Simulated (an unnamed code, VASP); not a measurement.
# Cross-check of Bi2Pt between VASP and the unnamed code, part 2 of 2

Wanted: the spread between two codes on one cell, functional and k mesh. The cell is taken from a series of runs on this material, whose earlier steps may have relaxed, scaled, displaced or heated it; both programs get it as it stands.

VASP 6.6.1 and the unnamed code.

So far. Step 2 (unnamed code: single point, PBEsol): The run ends at a pressure of -2.02 GPa, with forces up to 0.10 eV/Å.

**3. VASP: single point, PBEsol**

Level of this step: VASP Kohn-Sham DFT of a periodic cell, PBEsol, VASP PAW PBE potentials, recommended; plane waves and PAW (Bi_d, Pt) (VASP).

The same cell, functional, mesh and smearing now go to VASP, with its own data sets.

Lines of VASP's logs that name or quote its potential files are left out.

INCAR

```
SYSTEM = Bi2Pt
ALGO = Normal
EDIFF = 1E-6
ENCUT = 520
GGA = PS
ISIF = 2
ISMEAR = 0
LASPH = .TRUE.
LCHARG = .FALSE.
LREAL = .FALSE.
LWAVE = .FALSE.
NBANDS = 70
NELM = 100
PREC = Accurate
SIGMA = 0.1
```

POSCAR

```
Bi2Pt
1.0
    6.6199725988      0.0000000000      0.0000000000
   -3.3099862994      5.7330644429      0.0000000000
    0.0000000000      0.0000000000      6.3472373200
Bi Pt
6 3
Direct
    0.0000000000      0.0000000000      0.3311953400
    0.6666666700      0.3333333300      0.2128037100
    0.3333333300      0.6666666700      0.2128037100
    0.6125475400      0.0000000000      0.7339280400
    0.0000000000      0.6125475400      0.7339280400
    0.3874524600      0.3874524600      0.7339280400
    0.2657079800      0.0000000000      0.9999040400
    0.0000000000      0.2657079800      0.9999040400
    0.7342920200      0.7342920200      0.9999040400
```

KPOINTS

```
k-points
0
G
  3 3 4
  0 0 0
```

The projector-augmented-wave data sets are Bi_d and Pt (PBE family, release 64).

Run with:

```bash
$ mpirun -np 1 vasp_std > vasp.out
```

Numbers of over 12 decimals in the logs are rounded to 6 here.

What it wrote:

```text
[banner, memory and clock lines left out]
POSCAR found type information on POSCAR BiPt
 POSCAR found :  2 types and       9 ions
|                                                                             |
|                                                                             |
|     You enforced a specific xc type in the INCAR file but a different       |
|     [... a line on the potential file left out ...]
|     I HOPE YOU KNOW WHAT YOU ARE DOING!                                     |
|                                                                             |

 LDA part: xc-table for (Slater+PW92), standard interpolation
 POSCAR, INCAR and KPOINTS ok, starting setup
 FFT: planning ... GRIDC
 FFT: planning ... GRID_SOFT
 FFT: planning ... GRID
 WAVECAR not read
 entering main loop
N       E                     dE             d eps       ncg     rms          rms(c)
DAV:   1     0.157881606042E+04    0.15788E+04   -0.58981E+04  1400   0.209E+03
DAV:   2     0.191995269564E+03   -0.13868E+04   -0.13617E+04  1408   0.617E+02
DAV:   3    -0.343032577442E+02   -0.22630E+03   -0.21750E+03  1552   0.237E+02
DAV:   4    -0.491741104631E+02   -0.14871E+02   -0.14536E+02  1602   0.590E+01
DAV:   5    -0.498526662292E+02   -0.67856E+00   -0.67669E+00  1772   0.124E+01    0.119E+01
DAV:   6    -0.490559331209E+02    0.79673E+00   -0.31746E+00  1750   0.769E+00    0.571E+00
DAV:   7    -0.488288777865E+02    0.22706E+00   -0.80308E-01  1540   0.518E+00    0.305E+00
DAV:   8    -0.487646552096E+02    0.64223E-01   -0.32390E-01  1536   0.276E+00    0.727E-01
DAV:   9    -0.487621672171E+02    0.24880E-02   -0.35003E-02  1836   0.105E+00    0.348E-01
DAV:  10    -0.487614917645E+02    0.67545E-03   -0.77808E-03  1734   0.493E-01    0.568E-02
DAV:  11    -0.487614556874E+02    0.36077E-04   -0.45748E-04  1702   0.131E-01    0.319E-02
DAV:  12    -0.487614595930E+02   -0.39057E-05   -0.55227E-05  1928   0.421E-02    0.500E-03
DAV:  13    -0.487614596708E+02   -0.77800E-07   -0.30923E-06  1200   0.153E-02
   1 F= -.48761460E+02 E0= -.48753329E+02  d E =-.162610E-01
```

Hardware: 1 MPI rank of an x86-64 processor (model not recorded), shared host.

From OUTCAR (step 3):

```text
 ion  position               nearest neighbor table
   1  0.000  0.000  0.331-   8 2.74   9 2.74   7 2.74   6 3.62   5 3.62   4 3.62   2 3.90   3 3.90
                             3 3.90   2 3.90   2 3.90   3 3.90
   2  0.667  0.333  0.213-   8 2.81   7 2.81   9 2.81   4 3.67   5 3.67   6 3.67   3 3.82   3 3.82
                             3 3.82   4 3.89   5 3.89   6 3.89   1 3.90   1 3.90   1 3.90
   3  0.333  0.667  0.213-   7 2.81   8 2.81   9 2.81   5 3.67   4 3.67   6 3.67   2 3.82   2 3.82
                             2 3.82   5 3.89   4 3.89   6 3.89   1 3.90   1 3.90   1 3.90
   4  0.613  0.000  0.734-   8 2.83   9 2.83   7 2.85   5 3.55   6 3.55   6 3.55   5 3.55   1 3.62
                             2 3.67   3 3.67   2 3.89   3 3.89
   5  0.000  0.613  0.734-   7 2.83   9 2.83   8 2.85   4 3.55   4 3.55   6 3.55   6 3.55   1 3.62
                             3 3.67   2 3.67   3 3.89   2 3.89
   6  0.387  0.387  0.734-   7 2.83   8 2.83   9 2.85   4 3.55   4 3.55   5 3.55   5 3.55   1 3.62
                             3 3.67   2 3.67   3 3.89   2 3.89
   7  0.266  0.000  1.000-   1 2.74   3 2.81   2 2.81   5 2.83   6 2.83   4 2.85   8 3.05   9 3.05

   8  0.000  0.266  1.000-   1 2.74   2 2.81   3 2.81   4 2.83   6 2.83   5 2.85   9 3.05   7 3.05

   9  0.734  0.734  1.000-   1 2.74   2 2.81   3 2.81   4 2.83   5 2.83   6 2.85   8 3.05   7 3.05

----------------------------------------------------------------------------------------

  volume of cell :     240.8950

  direct lattice vectors                    reciprocal lattice vectors
     6.619972599  0.000000000  0.000000000     0.151058027  0.087213393  0.000000000
    -3.309986299  5.733064443  0.000000000     0.000000000  0.174426785  0.000000000
     0.000000000  0.000000000  6.347237320     0.000000000  0.000000000  0.157548859

[...]
band No.  band energies     occupation
      1     -15.0129      2.00000
      2     -15.0129      2.00000
      3     -14.9825      2.00000
      4     -14.9810      2.00000
      5     -14.9810      2.00000
      6     -14.9721      2.00000
      7     -14.9555      2.00000
      8     -14.9555      2.00000
      9     -14.9488      2.00000
     10     -14.9488      2.00000
     11     -14.9428      2.00000
     12     -14.9383      2.00000
     13     -14.9383      2.00000
     14     -14.9283      2.00000
     15     -14.9283      2.00000
     16     -14.9274      2.00000
     17     -14.9163      2.00000
     18     -14.9163      2.00000
     19     -14.9066      2.00000
     20     -14.9066      2.00000
     21     -14.8967      2.00000
     22     -14.8967      2.00000
     23     -14.8939      2.00000
     24     -14.8856      2.00000
     25     -14.8756      2.00000
     26     -14.8733      2.00000
     27     -14.8733      2.00000
     28     -14.8640      2.00000
     29     -14.8453      2.00000
     30     -14.8453      2.00000
     31      -4.7818      2.00000
     32      -4.1058      2.00000
     33      -2.8068      2.00000
     34      -2.6638      2.00000
     35      -2.5852      2.00000
     36      -2.5852      2.00000
     37       2.7366      2.00000
     38       2.9424      2.00000
     39       2.9424      2.00000
     40       3.0517      2.00000
     41       3.2013      2.00000
     42       3.2013      2.00000
     43       3.6903      2.00000
     44       3.9238      2.00000
     45       4.0481      2.00000
     46       4.0481      2.00000
     47       4.2536      2.00000
     48       4.2536      2.00000
     49       4.5401      2.00000
     50       4.5401      2.00000
     51       4.8563      2.00000
     52       5.1317      2.00000
     53       5.1317      2.00000
     54       5.2643      2.00000
[...]
69      11.8813      0.00000
     70      12.4498      0.00000

 k-point     9 :       0.3333    0.0000    0.5000
  band No.  band energies     occupation
      1     -15.0180      2.00000
      2     -15.0139      2.00000
      3     -14.9942      2.00000
      4     -14.9835      2.00000
      5     -14.9760      2.00000
      6     -14.9696      2.00000
      7     -14.9605      2.00000
      8     -14.9591      2.00000
      9     -14.9546      2.00000
     10     -14.9495      2.00000
     11     -14.9480      2.00000
     12     -14.9393      2.00000
     13     -14.9369      2.00000
     14     -14.9331      2.00000
     15     -14.9319      2.00000
     16     -14.9281      2.00000
     17     -14.9204      2.00000
     18     -14.9106      2.00000
     19     -14.9033      2.00000
     20     -14.9010      2.00000
     21     -14.8948      2.00000
     22     -14.8899      2.00000
     23     -14.8862      2.00000
     24     -14.8807      2.00000
     25     -14.8787      2.00000
     26     -14.8771      2.00000
     27     -14.8613      2.00000
     28     -14.8546      2.00000
     29     -14.8501      2.00000
     30     -14.8437      2.00000
     31      -4.3526      2.00000
     32      -3.8220      2.00000
     33      -3.2013      2.00000
     34      -3.1350      2.00000
     35      -2.8980      2.00000
     36      -2.5779      2.00000
     37       1.9882      2.00000
     38       2.7687      2.00000
     39       2.8104      2.00000
     40       3.2778      2.00000
     41       3.3151      2.00000
     42       3.5272      2.00000
     43       3.7806      2.00000
     44       3.9226      2.00000
     45       4.0277      2.00000
     46       4.2326      2.00000
     47       4.3029      2.00000
     48       4.5463      2.00000
     49       4.5843      2.00000
     50       4.7554      2.00000
     51       4.9036      2.00000
     52       4.9500      2.00000
     53       5.2770      2.00000
     54       5.5210      2.00000
[...]
69      11.1019      0.00000
     70      11.8492      0.00000

 k-point    10 :       0.3333    0.3333    0.5000
  band No.  band energies     occupation
      1     -15.0185      2.00000
      2     -15.0185      2.00000
      3     -14.9945      2.00000
      4     -14.9945      2.00000
      5     -14.9656      2.00000
      6     -14.9656      2.00000
      7     -14.9648      2.00000
      8     -14.9605      2.00000
      9     -14.9605      2.00000
     10     -14.9568      2.00000
     11     -14.9470      2.00000
     12     -14.9414      2.00000
     13     -14.9414      2.00000
     14     -14.9410      2.00000
     15     -14.9186      2.00000
     16     -14.9144      2.00000
     17     -14.9136      2.00000
     18     -14.9136      2.00000
     19     -14.9117      2.00000
     20     -14.8922      2.00000
     21     -14.8922      2.00000
     22     -14.8875      2.00000
     23     -14.8823      2.00000
     24     -14.8823      2.00000
     25     -14.8820      2.00000
     26     -14.8731      2.00000
     27     -14.8731      2.00000
     28     -14.8481      2.00000
     29     -14.8481      2.00000
     30     -14.8446      2.00000
     31      -3.7397      2.00000
     32      -3.7397      2.00000
     33      -3.5639      2.00000
     34      -3.1727      2.00000
     35      -3.1727      2.00000
     36      -2.8934      2.00000
     37       2.3733      2.00000
     38       2.7387      2.00000
     39       2.8270      2.00000
     40       2.8270      2.00000
     41       3.2968      2.00000
     42       3.2968      2.00000
     43       4.0338      2.00000
     44       4.1620      2.00000
     45       4.1620      2.00000
     46       4.3483      2.00000
     47       4.4275      2.00000
     48       4.4835      2.00000
     49       4.4835      2.00000
     50       4.8981      2.00000
     51       4.8981      2.00000
     52       5.2054      2.00000
     53       5.3130      2.00000
     54       5.3130      2.00000
[...]
69      10.4052      0.00000
     70      11.6191      0.00000

------------------------ aborting loop because EDIFF is reached ----------------------------------------

  FORCE on cell =-STRESS in cart. coord.  units (eV):
  Direction    XX          YY          ZZ          XY          YZ          ZX
  --------------------------------------------------------------------------------------
  augment   954.38591   954.38585   953.54733    -0.00006     0.00000     0.00000
  -------------------------------------------------------------------------------------
  Total       -3.2521108     -3.2521108     -2.9690957      0.0000000      0.0000000      0.0000000
  in kB      -21.6295840    -21.6295840    -19.7472682      0.0000000      0.0000000      0.0000000
  external PRESSURE =     -21.0021454 kB  Pullay stress =       0.0000000 kB

 VOLUME and BASIS-vectors are now :
 -----------------------------------------------------------------------------
  energy-cutoff  :      520.00
  volume of cell :      240.89
      direct lattice vectors                 reciprocal lattice vectors
     6.619972599  0.000000000  0.000000000     0.151058027  0.087213393  0.000000000
    -3.309986299  5.733064443  0.000000000     0.000000000  0.174426785  0.000000000
     0.000000000  0.000000000  6.347237320     0.000000000  0.000000000  0.157548859

 POSITION                                       TOTAL-FORCE (eV/Angst)
 -----------------------------------------------------------------------------------
      0.00000      0.00000      2.10218        -0.000000     -0.000000      0.002580
      3.30999      1.91102      1.35072        -0.000000     -0.000000     -0.094003
     -0.00000      3.82204      1.35072        -0.000000     -0.000000     -0.094003
      4.05505      0.00000      4.65842        -0.095548     -0.000000      0.034363
     -2.02752      3.51177      4.65842         0.047774     -0.082747      0.034363
      1.28246      2.22129      4.65842         0.047774      0.082747      0.034363
      1.75898      0.00000      6.34663        -0.097512     -0.000000      0.027446
     -0.87949      1.52332      6.34663         0.048756     -0.084448      0.027446
      2.43050      4.20974      6.34663         0.048756      0.084448      0.027446
 -----------------------------------------------------------------------------------
    total drift:                                0.000000      0.000000     -0.000740

  FREE ENERGIE OF THE ION-ELECTRON SYSTEM (eV)
  ---------------------------------------------------
  free  energy   TOTEN  =       -48.7614596708 eV

  energy  without entropy=      -48.7451986538  energy(sigma->0) =      -48.75332916
```

The run ends at a pressure of -2.10 GPa, with forces up to 0.10 eV/Å.

**4. Side by side**

Known differences besides the potentials themselves: the data sets hold 144 valence electrons in the unnamed code (on its default PAW (the set named soft_2) files) and 120 in VASP; the cutoff is 420 eV in the unnamed code and 520 eV in VASP; the unnamed code makes its cores anew for this functional, VASP keeps those of its PBE data sets. Total energies have different zeros and are not compared.

Compared:

| quantity | unnamed code | VASP | difference |
| --- | --- | --- | --- |
| pressure (GPa) | -2.02 | -2.10 | +0.08 |

Forces (eV/Å; atoms numbered as in POSCAR):

| atom | unnamed code x, y, z | VASP x, y, z |
| --- | --- | --- |
| Bi1 | 0.000, 0.000, -0.002 | 0.000, 0.000, 0.003 |
| Bi2 | 0.000, 0.000, -0.098 | 0.000, 0.000, -0.094 |
| Bi3 | 0.000, 0.000, -0.098 | 0.000, 0.000, -0.094 |
| Bi4 | -0.098, 0.000, 0.037 | -0.096, 0.000, 0.034 |
| Bi5 | 0.049, -0.085, 0.037 | 0.048, -0.083, 0.034 |
| Bi6 | 0.049, 0.085, 0.037 | 0.048, 0.083, 0.034 |
| Pt7 | -0.097, 0.000, 0.029 | -0.098, 0.000, 0.027 |
| Pt8 | 0.049, -0.084, 0.029 | 0.049, -0.084, 0.027 |
| Pt9 | 0.049, 0.084, 0.029 | 0.049, 0.084, 0.027 |

The forces differ by 1.8 meV/Å r.m.s., which is 3.3 % of the r.m.s. force of 0.054 eV/Å (both taken over all components).

**5. Outcome**

| Property | Result |
| --- | --- |
| r.m.s. force difference (single point, PBEsol) | 1.8 meV/Å |

**Reading.** The r.m.s. force difference is 1.8 meV/Å (single point, PBEsol), within the 12 meV/Å picked in this series as the mark of a large difference. The data sets hold unlike numbers of valence electrons (144 in the unnamed code and 120 in VASP), so part of the differences may come from the potentials. Such differences can come from data sets, numerical settings and the points named under the comparisons, not from the functional's error against experiment.

[Lines on the potential files, build, host, timing and source positions are cut from VASP's logs without a mark.]

[Logs are printed without paths, hosts, clocks, repeated set-up lines and the standing remarks that a program may print on its own settings, such as how far it seeks lower states.]

[Hosts, paths, dates, database ids (printed as entryN), source tags and the programs' standing remarks are cut or masked in the printed files.]

[VASP runs that did not converge can be left out without a line of their own.]
